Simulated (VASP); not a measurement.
# Al2Pd (Fm-3m) in VASP: further runs, part 3 of 3

VASP 6.6.1. Earlier steps stand in the parts before.

### 6 Relaxation of cell and atoms, PBEsol

This run uses another cell than the first one, of 17.11 Å³/atom.

File INCAR:

```
SYSTEM = Al2Pd
ALGO     = Normal         ! electronic algorithm
EDIFF    = 1E-6           ! SCF threshold, eV
EDIFFG   = -0.01          ! ionic threshold
ENCUT    = 600            ! plane-wave cutoff, eV
GGA      = PS             ! functional
IBRION   = 2              ! ionic algorithm
ISIF     = 3              ! what is computed and relaxed
ISMEAR   = -1             ! smearing method
LASPH    = .True.         ! aspherical terms in the spheres
LCHARG   = .False.        ! write CHGCAR
LREAL    = .False.        ! projectors in reciprocal space
LWAVE    = .False.        ! write WAVECAR
NELM     = 100            ! most SCF steps
NSW      = 80             ! ionic steps
PREC     = Accurate       ! precision mode
SIGMA    = 0.1            ! smearing width, eV
```

File KPOINTS:

```
k-points
0
Gamma
  8 8 8
  0 0 0
```

File POSCAR:

```
Al2Pd
1.0
    0.0000000000      2.9495355700      2.9495355700
    2.9495355700      0.0000000000      2.9495355700
    2.9495355700      2.9495355700      0.0000000000
Al Pd
2 1
Direct
    0.2500000000      0.2500000000      0.2500000000
    0.7500000000      0.7500000000      0.7500000000
    0.0000000000      0.0000000000      0.0000000000
```

Potentials or basis: VASP PAW PBE potentials, release 64 (Al, Pd).

The run is started by

```console
> cat potpaw_PBE.64/Al/POTCAR potpaw_PBE.64/Pd/POTCAR > POTCAR
> mpirun -np 1 vasp_std > vasp.out
```

OUTCAR:

```text
SYSTEM = Al2Pd
   EDIFF = 1E-6
   EDIFFG = -0.01
   ENCUT = 600
   GGA = PS
   IBRION = 2
   ISIF = 3
   ISMEAR = -1
   LASPH = .True.
   LREAL = .False.
   NELM = 100
   NSW = 80
   PREC = Accurate

 ion  position               nearest neighbor table
   1  0.250  0.250  0.250-   3 2.55   3 2.55   3 2.55   3 2.55   2 2.95   2 2.95   2 2.95   2 2.95
                             2 2.95   2 2.95
   2  0.750  0.750  0.750-   3 2.55   3 2.55   3 2.55   3 2.55   1 2.95   1 2.95   1 2.95   1 2.95
                             1 2.95   1 2.95
   3  0.000  0.000  0.000-   2 2.55   2 2.55   2 2.55   1 2.55   2 2.55   1 2.55   1 2.55   1 2.55

  LATTYP: Found a face centered cubic cell.
 ALAT       =     5.8990711400

  Lattice vectors:

 A1 = (   0.0000000000,   2.9495355700,   2.9495355700)
 A2 = (   2.9495355700,   0.0000000000,   2.9495355700)
 A3 = (   2.9495355700,   2.9495355700,   0.0000000000)

Analysis of symmetry for initial positions (statically):
=====================================================================
 Subroutine PRICEL returns:
 Original cell was already a primitive cell.

 Routine SETGRP: Setting up the symmetry group for a
 face centered cubic supercell.

 Subroutine GETGRP returns: Found 48 space group operations
 (whereof 48 operations were pure point group operations)
 out of a pool of 48 trial point group operations.

The static configuration has the point symmetry O_h .

Analysis of symmetry for dynamics (positions and initial velocities):
=====================================================================
 Subroutine PRICEL returns:
 Original cell was already a primitive cell.

 Routine SETGRP: Setting up the symmetry group for a
 face centered cubic supercell.

 Subroutine GETGRP returns: Found 48 space group operations
 (whereof 48 operations were pure point group operations)
[... 135 lines left out ...]
 conjugate gradient relaxation of ions
 non-spin polarized calculation
  energy-cutoff  :      600.00
  volume of cell :       51.32
 maximum number of plane-waves:      1732
 NGX is ok and might be reduce to    36
   NGX = 17   NGY = 17   NGZ = 17

--------------------------------------- Ionic step        1  -------------------------------------------

 number of electron      15.9999999 magnetization

 Free energy of the ion-electron system (eV)
  ---------------------------------------------------
  ext. energy  EPLUGINS =         0.00000000
  ---------------------------------------------------
  free energy    TOTEN  =       -15.99906295 eV

  energy without entropy =      -15.95894158  energy(sigma->0) =      -15.97900226

------------------------ aborting loop because EDIFF is reached ----------------------------------------

  FORCE on cell =-STRESS in cart. coord.  units (eV):
  Direction    XX          YY          ZZ          XY          YZ          ZX
  --------------------------------------------------------------------------------------
  -------------------------------------------------------------------------------------
  Total       -0.1985991     -0.1985991     -0.1985991      0.0000000     -0.0000000      0.0000000
  in kB       -6.2000741     -6.2000741     -6.2000741      0.0000000     -0.0000000      0.0000000
  external PRESSURE =      -6.2000741 kB  Pullay stress =       0.0000000 kB
[... 61 lines left out ...]
--------------------------------------- Ionic step        3  -------------------------------------------

 number of electron      15.9999999 magnetization

 Free energy of the ion-electron system (eV)
  ---------------------------------------------------
  ext. energy  EPLUGINS =         0.00000000
  ---------------------------------------------------
  free energy    TOTEN  =       -15.99959062 eV

  energy without entropy =      -15.95962815  energy(sigma->0) =      -15.97960939

 E-fermi :   7.6437     XC(G=0): -10.7598

 val. band max:        7.5214216732   @ k =   0.3750   0.2500   0.0000
 cond. band min:       7.6437960139   @ k =   0.2500   0.1250   0.0000
 fundamental gap:      0.1223743407
 Fermi energy:         7.6437249756

 k-point     1 :       0.0000    0.0000    0.0000
  band No.  band energies     occupation
      1      -1.9815      2.00000
      2       2.7750      2.00000
      3       2.7750      2.00000
      4       2.7750      2.00000
      5       3.8979      2.00000
      6       3.8979      2.00000
      7      10.8750      0.00000
      8      11.6435      0.00000
      9      11.6435      0.00000
     10      11.6435      0.00000
     11      12.2081      0.00000
     12      12.2081      0.00000
[... 331 lines left out ...]
 k-point    24 :      -0.3750    0.2500    0.1250
  band No.  band energies     occupation
      1       0.9384      2.00000
      2       1.7231      2.00000
      3       2.8986      2.00000
      4       3.3261      2.00000
      5       3.8489      2.00000
      6       4.1886      2.00000
      7       4.2851      2.00000
      8       6.7033      1.99984
      9       7.6627      0.90531
     10      11.2447      0.00000
     11      12.3743      0.00000
     12      14.8365      0.00000

 [... further k-points ...]
[... 5 lines left out ...]
  --------------------------------------------------------------------------------------
  -------------------------------------------------------------------------------------
  Total       -0.0001392     -0.0001392     -0.0001392      0.0000000      0.0000000     -0.0000000
  in kB       -0.0043698     -0.0043698     -0.0043698      0.0000000      0.0000000     -0.0000000
  external PRESSURE =      -0.0043698 kB  Pullay stress =       0.0000000 kB
[... 18 lines left out ...]
  FREE ENERGIE OF THE ION-ELECTRON SYSTEM (eV)
  ---------------------------------------------------
  free  energy   TOTEN  =       -15.9995906200 eV

  energy  without entropy=      -15.9596281541  energy(sigma->0) =      -15.97960939

 reached required accuracy - stopping structural energy minimisation
```

It took 36 s on 1 thread of Intel Xeon Platinum 8488C (Sapphire Rapids), shared host; peak memory 0.2 GiB.

Results:

| Property | Result |
| --- | --- |
| Free energy | -15.9996 eV |
| Relaxed volume | 17.02 Å³/atom |
| Relaxed cell | a = 4.164 Å, b = 4.164 Å, c = 4.164 Å, α = 60.00°, β = 60.00°, γ = 60.00° |
| Space group after relaxing (to 0.1 Å) | Fm-3m (No. 225) |
| Energy gained by relaxing | 0.2 meV/atom |
| Ionic steps | 3 |
| Pressure after relaxing | 0.0 GPa |
| Band gap on the k mesh | zero (bands 8 and 9 overlap by 5.46 eV) |

Step by step:
| step | energy change (eV) | largest force (eV/Å) | pressure (GPa) | volume (Å³) |
| --- | --- | --- | --- | --- |
| 1 | 0.0000 | 0.0000 | -0.62 | 51.32 |
| 2 | -0.0002 | 0.0000 | 0.54 | 50.83 |
| 3 | -0.0005 | 0.0000 | 0.00 | 51.05 |

Final structure:
```
Al Pd
1.0
     0.00000    2.94432    2.94432
     2.94432    0.00000    2.94432
     2.94432    2.94432    0.00000
Al Pd
2 1
Direct
  0.25000 0.25000 0.25000
  0.75000 0.75000 0.75000
  0.00000 0.00000 0.00000
```

Caveat: the PAW data sets were made with another functional, which shifts forces and pressure a little.

### 7 Summary

```csv
task,cell,cutoff (eV),gap on the mesh (eV),pressure (GPa)
single point,"a = 3.991 Å, angles 60.0°, 3 atoms",520,none,20.1
single point,"a = 4.065 Å, angles 60.0°, 3 atoms",520,none,10.1
single point,"a = 4.111 Å, angles 60.0°, 3 atoms",520,none,5.1
single point,"a = 4.164 Å, angles 60.0°, 3 atoms",520,none,0.0
relaxation of cell and atoms,"relaxed from a = 4.171 Å, angles 60.0°, 3 atoms",600,none,0.0
```

Alike in all rows: level PBEsol; potentials or basis VASP PAW PBE potentials, release 64 (Al, Pd); no spin polarisation; k mesh 8 × 8 × 8; smearing fermi-dirac 0.1 eV.

Caveats: the PAW data sets were made with another functional, which shifts forces and pressure a little.

Total energies depend on the potentials used, so only differences within one code and one set of settings carry meaning.
